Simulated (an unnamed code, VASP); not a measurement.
# TaC: VASP beside the unnamed code

Aim: how closely do two programs agree when they are given the same cell, functional and k mesh? The cell is taken from a series of VASP runs on this material, whose earlier steps may have relaxed, scaled or displaced it; both programs get it as it stands.

Method: plane waves, with VASP 6.6.1 beside it; zone-centre phonons at PBE with D3(BJ), in the unnamed code.

## (1) The structure

The structure is cubic, space group Fm-3m (No. 225). The conventional cell has a = 4.449 Å, b = 4.449 Å, c = 4.449 Å, α = 90.00°, β = 90.00°, γ = 90.00°. Nearest to Ta lie 6 C at 2.22 Å. C has 6 Ta at 2.22 Å nearest. Farther neighbours are not listed.

## (2) VASP: zone-centre phonons, PBE with D3(BJ)

Second derivatives magnify differences that forces hide, and they need a tight electronic threshold.

Lines of VASP's logs that name or quote its potential files are left out.

INCAR

```
SYSTEM = TaC
PREC = Accurate
ENCUT = 520
EDIFF = 1E-08
NELM = 100
ISMEAR = 1
SIGMA = 0.2
LREAL = .FALSE.
ALGO = Normal
GGA = PE
IVDW = 12
NBANDS = 13
LORBIT = 11
LWAVE = .FALSE.
LCHARG = .FALSE.
KPAR = 2
IBRION = 6
NFREE = 2
POTIM = 0.015
ISIF = 2
NSW = 1
```

POSCAR

```
TaC
1.0
    0.0000000000      2.2243448053      2.2243448053
    2.2243448053      0.0000000000      2.2243448053
    2.2243448053      2.2243448053      0.0000000000
Ta C
1 1
Direct
    0.0000000000      0.0000000000      0.0000000000
    0.5000000000      0.5000000000      0.5000000000
```

KPOINTS

```
Automatic mesh
0
Gamma
15 15 15
0 0 0
```

The projector-augmented-wave data sets are Ta_pv and C (PBE family, release 64).

Launch:

```sh
$ mpirun -np 2 vasp_std
```

Numbers of over 12 decimals in the logs are rounded to 6 here.

Log:

```text
[banner, memory and clock lines left out]
running    2 mpi-ranks, on    1 nodes
 distrk:  each k-point on    1 cores,    2 groups
 distr:  one band on    1 cores,    1 groups

 POSCAR found type information on POSCAR TaC
 POSCAR found :  2 types and       2 ions
 LDA part: xc-table for (Slater+PW92), standard interpolation
 POSCAR, INCAR and KPOINTS ok, starting setup
 FFT: planning ... GRIDC
 FFT: planning ... GRID_SOFT
 FFT: planning ... GRID
 WAVECAR not read
 entering main loop
       N       E                     dE             d eps       ncg     rms          rms(c)
DAV:   1     0.825913032222E+02    0.82591E+02   -0.81374E+03  3120   0.114E+03
DAV:   2    -0.228100404031E+02   -0.10540E+03   -0.10108E+03  3911   0.301E+02
DAV:   3    -0.256524510716E+02   -0.28424E+01   -0.28232E+01  3688   0.447E+01
DAV:   4    -0.256718272598E+02   -0.19376E-01   -0.19361E-01  3525   0.402E+00
DAV:   5    -0.256719647067E+02   -0.13745E-03   -0.13744E-03  3674   0.307E-01    0.249E+01
DAV:   6    -0.222407251731E+02    0.34312E+01   -0.92422E+00  3614   0.271E+01    0.919E+00
DAV:   7    -0.222170815526E+02    0.23644E-01   -0.45265E-01  3515   0.516E+00    0.605E+00
DAV:   8    -0.221947872558E+02    0.22294E-01   -0.10479E-01  3705   0.256E+00    0.126E+00
DAV:   9    -0.221887074282E+02    0.60798E-02   -0.15334E-02  3615   0.805E-01    0.123E-01
DAV:  10    -0.221887585609E+02   -0.51133E-04   -0.83593E-04  3790   0.347E-01    0.503E-02
DAV:  11    -0.221887014503E+02    0.57111E-04   -0.93327E-05  3743   0.933E-02    0.112E-02
DAV:  12    -0.221887004487E+02    0.10016E-05   -0.15079E-05  3655   0.332E-02    0.403E-03
DAV:  13    -0.221886997921E+02    0.65665E-06   -0.29882E-07  3851   0.523E-03    0.394E-03
DAV:  14    -0.221886997725E+02    0.19550E-07   -0.12537E-07  3655   0.256E-03    0.449E-04
DAV:  15    -0.221886997866E+02   -0.14032E-07   -0.42466E-09  1770   0.585E-04    0.137E-04
DAV:  16    -0.221886997906E+02   -0.40814E-08   -0.89915E-10  1585   0.242E-04
   1 F= -.23112574E+02 E0= -.23111283E+02  d E =-.387272E-02
[...]
2 F= -.23111105E+02 E0= -.23109809E+02  d E =-.388630E-02
[...]
3 F= -.23111105E+02 E0= -.23109809E+02  d E =-.388630E-02
[...]
4 F= -.23111104E+02 E0= -.23109809E+02  d E =-.388629E-02
 Finite differences progress:
  Degree of freedom:   2/  2
  Displacement:        1/  2
  Total:               3/  4
 bond charge predicted
       N       E                     dE             d eps       ncg     rms          rms(c)
DAV:   1    -0.221888578922E+02   -0.16282E-02   -0.14866E+00  7563   0.808E+00    0.222E-01
DAV:   2    -0.221877170526E+02    0.11408E-02   -0.82623E-03  9058   0.722E-01    0.114E-01
DAV:   3    -0.221872150422E+02    0.50201E-03   -0.13878E-03  8587   0.309E-01    0.242E-02
DAV:   4    -0.221872297498E+02   -0.14708E-04   -0.18988E-04  8753   0.996E-02    0.185E-02
DAV:   5    -0.221872297153E+02    0.34547E-07   -0.33393E-06  9028   0.196E-02    0.461E-03
DAV:   6    -0.221872296787E+02    0.36545E-07   -0.36659E-07  8821   0.635E-03    0.150E-03
DAV:   7    -0.221872296836E+02   -0.48258E-08   -0.75350E-08  8636   0.228E-03
   5 F= -.23111104E+02 E0= -.23109809E+02  d E =-.388627E-02
 Finite differences progress:
  Degree of freedom:   2/  2
  Displacement:        2/  2
  Total:               4/  4
```

From OUTCAR (step 2):

```text
ion  position               nearest neighbor table
   1  0.000  0.000  0.000-   2 2.22   2 2.22   2 2.22   2 2.22   2 2.22   2 2.22
   2  0.500  0.500  0.500-   1 2.22   1 2.22   1 2.22   1 2.22   1 2.22   1 2.22

  LATTYP: Found a face centered cubic cell.
 ALAT       =     4.4486896106

 Subroutine GETGRP returns: Found 48 space group operations
 (whereof 48 operations were pure point group operations)

The static configuration has the point symmetry O_h .

 Found    120 irreducible k-points:

   k-points           NKPTS =    120   k-points in BZ     NKDIM =    120   number of bands    NBANDS=     13

   dimension x,y,z NGX =    24 NGY =   24 NGZ =   24
   dimension x,y,z NGXF=    48 NGYF=   48 NGZF=   48

   ENCUT  =  520.0 eV  38.22 Ry    6.18 a.u.   5.85  5.85  5.85*2*pi/ulx,y,z

   NELECT =      15.0000    total number of electrons

 k-points in reciprocal lattice and weights: Automatic mesh
   0.00000000  0.00000000  0.00000000       0.000
   0.06666667  0.00000000  0.00000000       0.002
   0.13333333  0.00000000  0.00000000       0.002
   0.20000000  0.00000000  0.00000000       0.002
   0.26666667  0.00000000  0.00000000       0.002
   0.33333333  0.00000000  0.00000000       0.002
   0.40000000  0.00000000  0.00000000       0.002
   0.46666667  0.00000000  0.00000000       0.002
   0.06666667  0.06666667  0.00000000       0.002
[...]
-0.33333333  0.46666667  0.20000000       0.007
  -0.26666667  0.46666667  0.20000000       0.007

 Edisp (eV)   -0.92387

 average (electrostatic) potential at core
       1 -35.1978       2 -46.6500

 E-fermi :   8.4163

 k-point     1 :       0.0000    0.0000    0.0000
  band No.  band energies     occupation
    ...
      6       7.0860      2.00000
      7       7.0993      2.00000
      8       7.9379      2.00370
      9       7.9705      2.00713
     10       7.9705      2.00713
     11       9.1016     -0.00001
     12       9.1222     -0.00001
     13      15.0673      0.00000

 k-point     2 :       0.0667    0.0000    0.0000
  band No.  band energies     occupation
    ...
      6       6.7834      2.00000
      7       6.7981      2.00000
      8       7.5858      2.00000
      9       7.5967      2.00000
     10       8.3563      1.48336
     11      10.0294     -0.00000
     12      10.0389     -0.00000
     13      15.3136      0.00000

 k-point     3 :       0.1333    0.0000    0.0000
  band No.  band energies     occupation
    ...
      5       5.3019      2.00000
      6       5.8387      2.00000
      7       5.8458      2.00000
      8       7.8170      2.00019
      9       7.8201      2.00021
     10       8.7940     -0.02253
     11      11.4905     -0.00000
     12      11.4960     -0.00000
     13      15.9431      0.00000

 Edisp (eV)   -0.92387

  Total      -0.00672    -0.01975    -0.01975     0.00000    -0.00000    -0.00000
  in kB      -0.48892    -1.43781    -1.43781     0.00000    -0.00000    -0.00000
  external pressure =       -1.12 kB  Pullay stress =        0.00 kB

  energy-cutoff  :      520.00
  volume of cell :       22.01
      direct lattice vectors                 reciprocal lattice vectors
     0.000000000  2.224344805  2.224344805    -0.224785294  0.224785294  0.224785294
     2.224344805  0.000000000  2.224344805     0.224785294 -0.224785294  0.224785294
     2.224344805  2.224344805  0.000000000     0.224785294  0.224785294 -0.224785294

 POSITION                                       TOTAL-FORCE (eV/Angst)
 -----------------------------------------------------------------------------------
      0.00000      0.00000      0.00000        -0.195750      0.000000      0.000000
      2.20934      2.22434      2.22434         0.195750      0.000000      0.000000
 -----------------------------------------------------------------------------------
    total drift:                               -0.000069     -0.000000     -0.000000

  FREE ENERGIE OF THE ION-ELECTRON SYSTEM (eV)
  ---------------------------------------------------
  free  energy   TOTEN  =       -23.1111043911 eV

  energy  without entropy=      -23.1072181184  energy(sigma->0) =      -23.10980897

 Eigenvectors and eigenvalues of the dynamical matrix
 ----------------------------------------------------

   1 f  =   16.828687 THz   105.737758 2PiTHz  561.344570 cm-1    69.597825 meV
             X         Y         Z           dx          dy          dz
      0.000000  0.000000  0.000000     0.000000    0.249526    0.000000
      2.224345  2.224345  2.224345     0.000000   -0.968368    0.000000

   2 f  =   16.828687 THz   105.737758 2PiTHz  561.344570 cm-1    69.597825 meV
             X         Y         Z           dx          dy          dz
      0.000000  0.000000  0.000000    -0.249526    0.000000    0.000000
      2.224345  2.224345  2.224345     0.968368    0.000000    0.000000

   3 f  =   16.828687 THz   105.737758 2PiTHz  561.344570 cm-1    69.597825 meV
             X         Y         Z           dx          dy          dz
      0.000000  0.000000  0.000000     0.000000    0.000000   -0.249526
      2.224345  2.224345  2.224345     0.000000    0.000000    0.968368

   4 f/i=    0.000578 THz     0.003630 2PiTHz    0.019274 cm-1     0.002390 meV
             X         Y         Z           dx          dy          dz
      0.000000  0.000000  0.000000     0.000000   -0.968368    0.000000
      2.224345  2.224345  2.224345     0.000000   -0.249526    0.000000

   5 f/i=    0.000578 THz     0.003630 2PiTHz    0.019274 cm-1     0.002390 meV
             X         Y         Z           dx          dy          dz
      0.000000  0.000000  0.000000     0.968368    0.000000    0.000000
      2.224345  2.224345  2.224345     0.249526    0.000000    0.000000

   6 f/i=    0.000578 THz     0.003630 2PiTHz    0.019274 cm-1     0.002390 meV
             X         Y         Z           dx          dy          dz
      0.000000  0.000000  0.000000     0.000000    0.000000    0.968368
      2.224345  2.224345  2.224345     0.000000    0.000000    0.249526

 ELASTIC MODULI CONTR FROM IONIC RELAXATION (kBar)
 Direction    XX          YY          ZZ          XY          YZ          ZX
 --------------------------------------------------------------------------------
 XX           0.0000      0.0000      0.0000      0.0000      0.0000      0.0000
 YY           0.0000      0.0000      0.0000      0.0000      0.0000      0.0000
 ZZ           0.0000      0.0000      0.0000      0.0000      0.0000      0.0000
 XY           0.0000      0.0000      0.0000      0.0000      0.0000      0.0000
 YZ           0.0000      0.0000      0.0000      0.0000      0.0000      0.0000
 ZX           0.0000      0.0000      0.0000      0.0000      0.0000      0.0000
 --------------------------------------------------------------------------------

 total charge
# of ion       s       p       d       tot
------------------------------------------
    1        0.303   6.276   2.396   8.975
    2        0.866   1.589   0.000   2.455
--------------------------------------------------
tot          1.170   7.865   2.396  11.431

[... 3 further parts left out ...]
```

## (3) the unnamed code: zone-centre phonons, PBE with D3(BJ)

The unnamed code runs on its default PAW (the set named soft_2) files.

The same cell, functional, mesh and smearing now go to the unnamed code, which takes its cutoff from its data sets.

input.yaml

```yaml
crystal:
  lattice:
    - [0.0, 2.2243448053, 2.2243448053]
    - [2.2243448053, 0.0, 2.2243448053]
    - [2.2243448053, 2.2243448053, 0.0]
  atoms:
    - { symbol: Ta, position: [0.0, 0.0, 0.0] }
    - { symbol: C, position: [0.5, 0.5, 0.5] }
hamiltonian:
  xc: pbe
  pseudopotentials: { kind: paw }
  dispersion: d3bj
kpoints:
  mp_grid: { grid: [15, 15, 15] }
scf:
  occupations: { method: methfessel_paxton, width: 0.2 }
phonons:
  method: dfpt
  qpoints: [[0, 0, 0]]
```

Launch:

```sh
$ dft run input.yaml --threads 4 --pin off --max-ram 9216MiB --backend cpu --events-out ev --progress --plain --runs-dir out
```

Log:

```text
Engine: dft, aarch64-unknown-linux-gnu
Pseudopotentials: kind: paw
Pseudopotential: Ta, paw, valence charge 13, recommended cutoff 420 eV (normal), Ta.paw
Pseudopotential: C, paw, valence charge 4, recommended cutoff 420 eV (normal), C.paw
Functional definition: PBE
  parameter kappa = 0.804
  parameter beta = 0.066725
  exchange = pbe_x(kappa = kappa, mu = beta*pi^2/3)
  correlation = pbe_c(beta = beta)
Crystal: 2 atoms, lattice volume = 22.011 Å³
Basis set: ecut = 420 eV, 411 PW (Γ), exchange–correlation on 48×48×48 points (8 copies of the dense FFT grid, shifted against one another)
Bands: 13, of which v1, the nominal top of the filled ones, is band 9 counted from 1 (8 counted from 0)
Symmetry: 48 space group operations
k-points: 288 of 3375 (irreducible under 8 space group operations, time reversal used)
Non-local potential: Ta, projectors of the file, l = 0: 3, l = 1: 2, l = 2: 2, l = 3: 1
Non-local potential: C, projectors of the file, l = 0: 2, l = 1: 2, l = 2: 1
PAW form: soft (Blöchl's): semilocal exchange-correlation on the pseudo side does not see the compensation charge
PAW one-centre angular grid: Ta, 590 points (default); XC on 64 Gauss nodes
PAW one-centre angular grid: C, 110 points (default); XC on 64 Gauss nodes
Initial density: superposition of atomic densities (neutral atoms: chi_scale 0, normalization atom), corrected by the library's trained network
Initial wavefunctions: pseudopotential atomic-orbital guess
Functional: x = pbe(κ = 0.804, μ = 0.219515), c = pbe(β = 0.066725)
SCF iter   1: F=—  HF=-10185.298632 eV  |F-HF|=—  |Δ(HF+E_count)|=         —  Δρ=1.77e-3  dr2=4.16e-4  ethr=1.77e-3  ⟨swp⟩=5.1  Hψ=43546  notcnv=0  defer=28
automatic band count: the SCF goes on with 17 bands, as 13 were too few: they end inside the smearing window of the response
preconditioner: auto → none  [metal: Δε(μ)=0.022 eV  Ē_g=14.716 eV  σ=0.200 eV  W_gap=0.09  n_scr=8 (ndim 8)  ℏωp=23.7 eV  f_vac=0.000  D(μ)=1.00/eV (n_scr^D=14)  sad-step TF]
SCF iter   2: F=—  HF=-10185.298403 eV  |F-HF|=—  |Δ(HF+E_count)|=   2.28e-4  S|Δr|=    0.00e0  Δρ=1.26e-3  dr2=2.83e-4  ethr=2.45e-6  ⟨swp⟩=2.2  Hψ=8460  notcnv=0  defer=28
SCF iter   3: F=—  HF=-10185.298448 eV  |F-HF|=—  |Δ(HF+E_count)|=   4.46e-5  S|Δr|=    0.00e0  Δρ=2.93e-4  dr2=7.96e-6  ethr=1.67e-6  ⟨swp⟩=2.1  Hψ=5221  notcnv=0  defer=28
SCF iter   4: F=—  HF=-10185.298447 eV  |F-HF|=—  |Δ(HF+E_count)|=   4.56e-7  S|Δr|=    0.00e0  Δρ=7.56e-5  dr2=4.26e-7  ethr=4.68e-8  ⟨swp⟩=1.9  Hψ=4817  notcnv=0  defer=28
SCF iter   5: F=—  HF=-10185.298448 eV  |F-HF|=—  |Δ(HF+E_count)|=   1.05e-6  S|Δr|=    0.00e0  Δρ=8.04e-6  dr2=7.82e-9  ethr=2.50e-9  ⟨swp⟩=2.2  Hψ=5223  notcnv=0  defer=28
SCF iter   6: F=—  HF=-10185.298448 eV  |F-HF|=—  |Δ(HF+E_count)|=  8.95e-10  S|Δr|=    0.00e0  Δρ=9.66e-7  dr2=1.83e-10  ethr=4.60e-11  ⟨swp⟩=2.4  Hψ=6530  notcnv=0  defer=28
SCF iter   7: F=-10185.298448 eV  HF=-10185.298448 eV  |F-HF|=7.28e-12  |Δ(HF+E_count)|=  3.64e-12  S|Δr|=    0.00e0  Δρ=3.60e-7  dr2=9.59e-12  ethr=1.00e-12  ⟨swp⟩=9.2  Hψ=21706  notcnv=0
SCF 1 converged in 7 iterations: F = -10185.298448 eV  dr2 = 9.59e-12
  greatest PAW one-centre occupation: 0.999 electrons in one spin orbital (limit 2), on the Ta atom at site 0 (counted from 0), in its partial waves of l = 0
DFPT response loops at Γ: preconditioner auto → Kerker (q_TF=auto, 2.613 Å⁻¹) (partly filled bands, converged f_vac=0.000); β = 1.00, the filter's whole step (`scf.mixing.beta` (0.50) is not read by the response loops under this deck's `scf.mixing.preconditioner`; to damp them name `kerker` or `kerker_dos`, under which they read `scf.mixing.beta`, and type it under 1.00, their step now; both keys bind the ground state too); Broyden in place of MSR1
SCF converged after 7 iterations
Stability not checked: this state was not tested for a lower state beside it, because cold or Methfessel-Paxton smearing, or corrected tetrahedra, fill the levels in a way that the test cannot read (fill_not_monotonic; see scf.lower_state_search)
Free energy (F): -10185.298448 eV
Harris-Foulkes:  -10185.298448 eV  (|F-HF|=7.28e-12)
Internal energy: -10185.294598 eV  (E = F + TS)
E sigma→0 (E₀):  -10185.297486 eV
Entropy (-TS):   -0.003850 eV (-1.925 meV/atom)
Fermi energy:    20.092913 eV
--- Per-component energies (eV) ---
  E_band       = -62.670181
  E_kinetic    = 457.587390
  E_local      = -549.878735  (includes V_loc(G=0)·N_el)
  E_nonlocal   = 41.095410
  E_hartree    = 187.323687
  E_xc         = -268.328963
  E_vxc        = -266.044981  (∫ρ·V_xc dr)
  E_paw        = -8496.012743  (= ΣΔE_a)
  E_vpaw       = -120.076813  (= ΣTr[D̂ρ^β])
  E_aug_tail   = 0.000144  (compensation charges beyond the density's cutoff)
  E_ewald      = -1556.156628
  E_disp       = -0.924159  (pairwise vdW)
  E_smearing   = -0.003850  (= −TS)
  E_closure    = -0.000000  (closes the sum)
  Σ components = -10185.298448   (vs F -10185.298448, Δ=0.00e0)
--- Band table (eV; the first three rows and the last of 288) ---
  k-point 0: bands = [... 5 lower, 18.7810, 18.7810, 18.7810, 19.6216, 19.6216, 19.6216, 20.7889, 20.7889, ... 4 higher]
  k-point 1: bands = [... 5 lower, 18.1096, 18.4707, 18.4707, 19.2662, 19.2662, 20.0247, 21.7042, 21.7042, ... 4 higher]
  k-point 2: bands = [... 5 lower, 16.9873, 17.5190, 17.5190, 19.5000, 19.5000, 20.4640, 23.1575, 23.1575, ... 4 higher]
  k-point 287: bands = [... 5 lower, 14.5613, 15.1167, 15.2969, 21.3664, 22.0357, 24.2643, 25.2976, 26.6024, ... 4 higher]
--- Phonons (Γ-DFPT): 2 representative perturbations + reference, on 288 of 3375 k-points (Σ response iterations 6) ---
  k mesh reduced under 8 symmetry operations, with k and −k counted as one. Each operation leaves every solved perturbation unchanged. A smaller set is not used because it would not reduce the number of displacements times k-points to solve
  ASR residual: 2.182e-4 → 0.000e0 eV/Å²; symmetrization residual: 7.609e-8 eV/Å²
  pairwise dispersion correction: d3bj (s6 = 1.0, s8 = 0.7875, a1 = 0.4289, a2_bohr = 4.4407), with the weights of each atom's references fixed at the reference crystal's, and the forces and stress that the weights' published response gives there kept as a pressure on the atom's counted neighbours (hamiltonian.dispersion)
  ASR residual per site (eV/Å²): 2.18e-4 1.07e-4
  Γ frequencies (cm⁻¹): 0.00 0.00 0.00 561.25 561.25 561.25
  non-analytic LO–TO correction: not included (Born effective charges unavailable; polar crystals: no LO–TO splitting at Γ)
--- Phonons (arbitrary-q DFPT): 1 explicit q-point ---
  q = [0, 0, 0] (of the zone-centre solve; hermiticity 1.17e-8, symmetrization 2.46e-14): -0.00 0.00 0.00 561.25 561.25 561.25
  sum rule: each row above includes the acoustic sum rule's correction from the zone centre's row sums; it moved no ω² by more than (1.55 cm⁻¹)²
```

Wall time 8.2 s (4 threads of Arm Neoverse V1, shared host); peak memory 0.54 GiB.

## (4) Differences

Known differences besides the potentials themselves: the data sets hold 17 valence electrons in the unnamed code (default PAW (the set named soft_2) files) and 15 in VASP; the cutoff is 420 eV in the unnamed code and 520 eV in VASP; VASP leaves aspherical gradient terms in its spheres out (LASPH is not set), the unnamed code keeps them; the unnamed code takes the dispersion share of the force constants at frozen C6 weights, VASP differentiates the full forces; VASP uses finite displacements, the unnamed code perturbation theory. Total energies have different zeros and are not compared.

Both answers:

| quantity | unnamed code | VASP | difference |
| --- | --- | --- | --- |
| optical mode 1 to 3 (cm⁻¹) | 561.2 | 561.3 | -0.02 % |

Modes are paired by rising frequency and degeneracy, not by their patterns, so a pair may still set unlike modes beside each other.

## (5) Results

* r.m.s. difference of the optical zone-centre modes, each program's sorted by frequency (zone-centre phonons, PBE with D3(BJ)): 0.095 cm⁻¹

**Reading.** The r.m.s. difference of the optical zone-centre modes, each program's sorted by frequency is 0.095 cm⁻¹ (zone-centre phonons, PBE with D3(BJ)). Such differences can come from data sets, numerical settings and the points named under the comparisons, not from the functional's error against experiment.

[Lines on the potential files, build, host, timing and source positions are cut from VASP's logs without a mark.]

[Logs are printed without paths, hosts, clocks, repeated set-up lines and the standing remarks that a program may print on its own settings, such as how far it seeks lower states.]

[Hosts, paths, dates, database ids (printed as entryN), source tags and the programs' standing remarks are cut or masked in the printed files.]
